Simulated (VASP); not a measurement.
# SrFe2As2: input slips in a magnetic run and what they do, part 2 of 2

Some runs on the magnet SrFe2As2 get a fault in the input on purpose. Which of them show, and how? The starting structure is a measured crystal structure from the Crystallography Open Database. The reference starts from antiferromagnetic moments, in one pattern that fits into this cell.

VASP 6.6.1.

Results so far: reference 1.73 μB on Fe; a k mesh far too coarse 0.84 μB on Fe; a smearing far too wide 0.00 μB on Fe.

**5. Run with spin polarisation switched off**

Level of this step: PBEsol, no spin polarisation; plane waves and PAW (Sr_sv, As, Fe) (VASP).

A slip made on purpose: spin polarisation switched off. Against step 2 the input has no ISPIN and no MAGMOM (also changed: NELM, NBANDS and LMAXMIX).

Contents of INCAR:

```
SYSTEM = SrFe2As2
PREC = Accurate
ENCUT = 400
EDIFF = 1E-07
NELM = 60
ISMEAR = 1
SIGMA = 0.15
LREAL = .FALSE.
ALGO = Normal
GGA = PS
NBANDS = 24
LASPH = .TRUE.
LORBIT = 11
LWAVE = .FALSE.
LCHARG = .FALSE.
KPAR = 8
```

Contents of POSCAR:

```
SrFe2As2
1.0
    0.0000000000      2.7891500000      6.1482500000
    2.7587500000      0.0000000000      6.1482500000
    2.7587500000      2.7891500000      0.0000000000
Sr As Fe
1 2 2
Direct
    0.0000000000      0.0000000000      0.0000000000
    0.6388000000      0.6388000000      0.3612000000
    0.3612000000      0.3612000000      0.6388000000
    0.2500000000      0.2500000000      0.2500000000
    0.7500000000      0.7500000000      0.7500000000
```

Contents of KPOINTS:

```
Automatic mesh
0
Gamma
8 8 8
0 0 0
```

PAW data sets: Sr_sv, As and Fe (PBE family, release 64).

On the command line:

```
mpirun -np 8 vasp_std
```

Output:

```text
[... set-up lines as in an earlier step ...]
 entering main loop
       N       E                     dE             d eps       ncg     rms          rms(c)
DAV:   1     0.240985417647E+03    0.24099E+03   -0.13235E+04  4560   0.123E+03
DAV:   2    -0.133443549649E+02   -0.25433E+03   -0.24595E+03  4560   0.320E+02
DAV:   3    -0.350072407693E+02   -0.21663E+02   -0.21029E+02  6344   0.987E+01
DAV:   4    -0.360109766998E+02   -0.10037E+01   -0.99949E+00  7456   0.209E+01
[...]
DAV:  15    -0.324673185525E+02    0.21462E-05   -0.63233E-06  7240   0.176E-02    0.140E-02
DAV:  16    -0.324673182903E+02    0.26216E-06   -0.95562E-07  6944   0.562E-03    0.447E-03
DAV:  17    -0.324673182976E+02   -0.72496E-08   -0.32972E-08  3576   0.175E-03
   1 F= -.32467318E+02 E0= -.32466685E+02  d E =-.189932E-02
```

It took 21 s on 8 MPI ranks of Intel Xeon 6975P-C (Granite Rapids), shared host; peak memory 3 GiB.

From OUTCAR (step 5):

```text
  Total       -4.7392875     -5.4839286     -6.0466110      0.0000000      0.0000000      0.0000000
  in kB      -80.2523767    -92.8617032   -102.3898440      0.0000000      0.0000000      0.0000000
  external PRESSURE =     -91.8346413 kB  Pullay stress =       0.0000000 kB

 POSITION                                       TOTAL-FORCE (eV/Angst)
 -----------------------------------------------------------------------------------
      0.00000      0.00000      0.00000         0.000000      0.000000      0.000000
      2.75875      2.78915      7.85500         0.000000      0.000000      1.699938
      2.75875      2.78915      4.44150         0.000000      0.000000     -1.699938
      1.37938      1.39457      3.07412        -0.000000     -0.000000      0.000000
      4.13813      4.18372      9.22237         0.000000      0.000000     -0.000000
 -----------------------------------------------------------------------------------
    total drift:                                0.000000      0.000000      0.000000

  FREE ENERGIE OF THE ION-ELECTRON SYSTEM (eV)
  ---------------------------------------------------
  free  energy   TOTEN  =       -32.4673182976 eV

  energy  without entropy=      -32.4654189767  energy(sigma->0) =      -32.46668519

[... 1 part as in an earlier step ...]

[... 2 further parts left out ...]
[key lines of the parts left out:]
E-fermi :   4.8360
```

Without spin polarisation there are no moments by construction; the energy lies +24.1 meV an atom from the reference.

**6. Run with starting moments of zero**

A slip made on purpose: starting moments of zero. Against step 2 the input has MAGMOM = 0 0 0 0 0 (also changed: NELM).

Changes to INCAR since step 5:

```diff
@@ -10,4 +10,7 @@
 GGA = PS
-NBANDS = 24
+NBANDS = 26
+ISPIN = 2
+MAGMOM = 0 0 0 0 0
 LASPH = .TRUE.
+LMAXMIX = 4
 LORBIT = 11
```

POSCAR is that of step 5.

KPOINTS is that of step 5.

On the command line:

```
mpirun -np 8 vasp_std
```

Output:

```text
[... set-up lines as in an earlier step ...]
 entering main loop
       N       E                     dE             d eps       ncg     rms          rms(c)
DAV:   1     0.240206164866E+03    0.24021E+03   -0.13117E+04  9880   0.113E+03
DAV:   2    -0.151301019740E+02   -0.25534E+03   -0.24440E+03  9892   0.301E+02
DAV:   3    -0.349927342310E+02   -0.19863E+02   -0.19099E+02 12960   0.908E+01
DAV:   4    -0.360140299277E+02   -0.10213E+01   -0.10120E+01 16438   0.197E+01
[...]
DAV:  17    -0.324673196304E+02    0.32252E-05   -0.40789E-06 14758   0.187E-02    0.286E-02
DAV:  18    -0.324673183198E+02    0.13106E-05   -0.27595E-06 14474   0.110E-02    0.133E-02
DAV:  19    -0.324673183001E+02    0.19732E-07   -0.61534E-07 13252   0.476E-03
   1 F= -.32467318E+02 E0= -.32466685E+02  d E =-.189977E-02  mag=    -0.0001
```

Wall time 48 s (8 MPI ranks); peak memory 3.9 GiB.

OUTCAR, selected parts (step 6):

```text
  Total       -4.7351647     -5.4798050     -6.0422434      0.0000000      0.0000000      0.0000000
  in kB      -80.1825645    -92.7918753   -102.3158862      0.0000000      0.0000000      0.0000000
  external PRESSURE =     -91.7634420 kB  Pullay stress =       0.0000000 kB

 POSITION                                       TOTAL-FORCE (eV/Angst)
 -----------------------------------------------------------------------------------
      0.00000      0.00000      0.00000         0.000000     -0.000000      0.000000
      2.75875      2.78915      7.85500         0.000000     -0.000000      1.700076
      2.75875      2.78915      4.44150         0.000000     -0.000000     -1.700076
      1.37938      1.39457      3.07412        -0.000000     -0.000000      0.000000
      4.13813      4.18372      9.22237         0.000000      0.000000      0.000000
 -----------------------------------------------------------------------------------
    total drift:                                0.000000     -0.000000      0.000000

  FREE ENERGIE OF THE ION-ELECTRON SYSTEM (eV)
  ---------------------------------------------------
  free  energy   TOTEN  =       -32.4673183001 eV

  energy  without entropy=      -32.4654185317  energy(sigma->0) =      -32.46668504

 magnetization (x)
# of ion       s       p       d       tot
------------------------------------------
    1        0.000   0.000   0.000   0.000
    2       -0.000  -0.000  -0.000  -0.000
    3       -0.000  -0.000  -0.000  -0.000
    4        0.000  -0.000  -0.000  -0.000
    5        0.000  -0.000  -0.000  -0.000
--------------------------------------------------
tot         -0.000  -0.000  -0.000  -0.000

[... 2 parts as in an earlier step ...]

[... 1 further part left out ...]
[key lines of the parts left out:]
E-fermi :   4.8359
```

Starting moments of zero: the moments inside the Fe spheres have a mean size of 0.00 μB, and the cell carries 0.00 μB, with no gap.

**7. Run with a list of starting moments that is one short**

A slip made on purpose: a list of starting moments that is one short. Against step 2 the input has MAGMOM = 1 1 1 1 (also changed: NELM).

Changes to INCAR since step 6:

```diff
@@ -12,3 +12,3 @@
 ISPIN = 2
-MAGMOM = 0 0 0 0 0
+MAGMOM = 1 1 1 1
 LASPH = .TRUE.
```

POSCAR is that of step 6.

KPOINTS is that of step 6.

On the command line:

```
mpirun -np 8 vasp_std
```

Output:

```text
running    8 mpi-ranks, on    1 nodes
[...]
-----------------------------------------------------------------------------
|                                                                             |
|     EEEEEEE  RRRRRR   RRRRRR   OOOOOOO  RRRRRR      ###     ###     ###     |
|     E        R     R  R     R  O     O  R     R     ###     ###     ###     |
|     E        R     R  R     R  O     O  R     R     ###     ###     ###     |
|     EEEEE    RRRRRR   RRRRRR   O     O  RRRRRR       #       #       #      |
|     E        R   R    R   R    O     O  R   R                               |
|     E        R    R   R    R   O     O  R    R      ###     ###     ###     |
|     EEEEEEE  R     R  R     R  OOOOOOO  R     R     ###     ###     ###     |
|                                                                             |
|     ERROR: You have set 4 value(s) for MAGMOM; however for                  |
|     spin-polarized calculations (ISPIN=2), MAGMOM has to be a list of       |
|     NIONS values. NIONS=5 in your calculation.                              |
|                                                                             |
|       ---->  I REFUSE TO CONTINUE WITH THIS SICK JOB ... BYE!!! <----       |
|                                                                             |
 -----------------------------------------------------------------------------

1
1
1
1
1
1
1
1
```

Run time: 5.6 s. Hardware: 8 MPI ranks.

VASP stopped with this message: “ERROR: You have set 4 value(s) for MAGMOM; however for spin-polarized calculations (ISPIN=2), MAGMOM has to be a list of NIONS values. NIONS=5 in your calculation”.

**8. All runs side by side**

```
                                         run            ended  mean size of the moment on Fe (μB)  cell (μB)  gap on the mesh (eV)  core minutes
                                   reference        converged                                1.73        0.0                  none           6.8
                     a k mesh far too coarse        converged                                0.84        0.0                     -         0.773
                     a smearing far too wide        converged                                 0.0        0.0                  none           9.6
              spin polarisation switched off        converged                                 0.0          -                  none           2.8
                    starting moments of zero        converged                                 0.0        0.0                  none           6.4
a list of starting moments that is one short  stopped by VASP                                   -          -                     -         0.747
```

Core minutes are wall time times ranks of the run shown, on a shared host.

**9. Summary of results**

```yaml
mean_size_of_the_moment_on_fe_reference: 1.73 μB
mean_size_of_the_moment_on_fe_a_k_mesh_far_too_coarse: 0.84 μB
mean_size_of_the_moment_on_fe_a_smearing_far_too_wide: 0.00 μB
mean_size_of_the_moment_on_fe_spin_polarisation_switched_off: 0.00 μB
mean_size_of_the_moment_on_fe_starting_moments_of_zero: 0.00 μB
run_with_a_list_of_starting_moments_that_is_one_short: stopped by VASP
```

**Reading.** VASP stopped by itself in the run with a list of starting moments that is one short. Finished, but with signs in the output that stand out against the reference: a k mesh far too coarse, with the Fe moment changed from 1.73 to 0.84 μB and the energy by +1193 meV an atom (signs: a largest site moment of 0.84 μB against 1.73 μB, a stress of up to 22.4 GPa and forces of up to 3.48 eV/Å); a smearing far too wide, with the Fe moment changed from 1.73 to 0.00 μB (signs: a largest site moment of 0.00 μB against 1.73 μB, a stress that differs by up to 5.4 GPa and a large entropy term in the energy); spin polarisation switched off, with the Fe moment changed from 1.73 to 0.00 μB and the energy by +24 meV an atom (signs: no moments, where the reference has up to 1.73 μB, a stress of up to 10.2 GPa and forces of up to 1.70 eV/Å); starting moments of zero, with the Fe moment changed from 1.73 to 0.00 μB and the energy by +24 meV an atom (signs: no moments, where the reference has up to 1.73 μB, a stress of up to 10.2 GPa and forces of up to 1.70 eV/Å). Further runs on this material are not shown.

[Lines on the potential files, build, host, timing and source positions are cut from VASP's logs without a mark.]

[Logs are printed without paths, hosts, clocks, repeated set-up lines and the standing remarks that a program may print on its own settings, such as how far it seeks lower states.]

[Hosts, paths, dates, database ids (printed as entryN), source tags and the programs' standing remarks are cut or masked in the printed files.]
